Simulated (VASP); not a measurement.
Set up this calculation in VASP 6.6.1, as the native input.

* Task: single point
* Functional: PBE
* Potentials or basis: VASP PAW PBE potentials, release 64 (In_d, Au)
* Cutoff: 520 eV
* k mesh: 7 × 7 × 1
* Occupations: fermi-dirac, width 0.05 eV
* Spin: no spin polarisation
* Dipole correction: yes
* Further INCAR settings: ALGO = Normal; EDIFF = 1e-07; NBANDS = 70

The structure of In2Au3 lies in POSCAR:

```
In2Au3
1.0
    4.6202052422      0.0000000000      0.0000000000
   -2.3101026211      4.0012151104      0.0000000000
    0.0000000000      0.0000000000     24.4429595827
In Au
4 6
Direct
    0.3333333300      0.6666666600      0.3068368204
    0.6666666700      0.3333333400      0.4580771565
    0.3333333300      0.6666666600      0.5419228435
    0.6666666700      0.3333333400      0.6931631796
    0.6666666700      0.3333333400      0.3369783584
    0.0000000000      0.0000000000      0.3824569885
    0.3333333300      0.6666666600      0.4279356185
    0.6666666700      0.3333333400      0.5720643815
    0.0000000000      0.0000000000      0.6175430115
    0.3333333300      0.6666666600      0.6630216416
```

The cell isn't the ideal one: the (0 0 1) slab of In2Au3, cut from the database cell, not relaxed.

The input as run:

INCAR

```
SYSTEM = In2Au3
PREC = Accurate ; ENCUT = 520
EDIFF = 1E-7 ; ISMEAR = -1
SIGMA = 0.05 ; LREAL = .FALSE.
LASPH = .TRUE. ; NELM = 100
ALGO = Normal ; ISIF = 2
LWAVE = .FALSE. ; LCHARG = .FALSE.
LDIPOL = .TRUE. ; IDIPOL = 3
DIPOL = 0.5 0.5 0.500 ; GGA = PE
NBANDS = 70
```

KPOINTS

```
Automatic mesh
0
G
  7 7 1
  0 0 0
```

Potentials or basis: VASP PAW PBE potentials, release 64 (In_d, Au).

Launch:

```sh
$ cat potpaw_PBE.64/In_d/POTCAR potpaw_PBE.64/Au/POTCAR > POTCAR
$ mpirun -np 1 vasp_std > vasp.out
```

It gave:

```
Largest force          : 0.276 eV/Å
Band gap on the k mesh : none (metal or under the smearing width)
```

It took 11 min on 1 thread of Intel(R) Xeon(R) Platinum 8259CL CPU @ 2.50GHz (Skylake/Cascade Lake), on a shared host, peak memory 0.62 GiB.
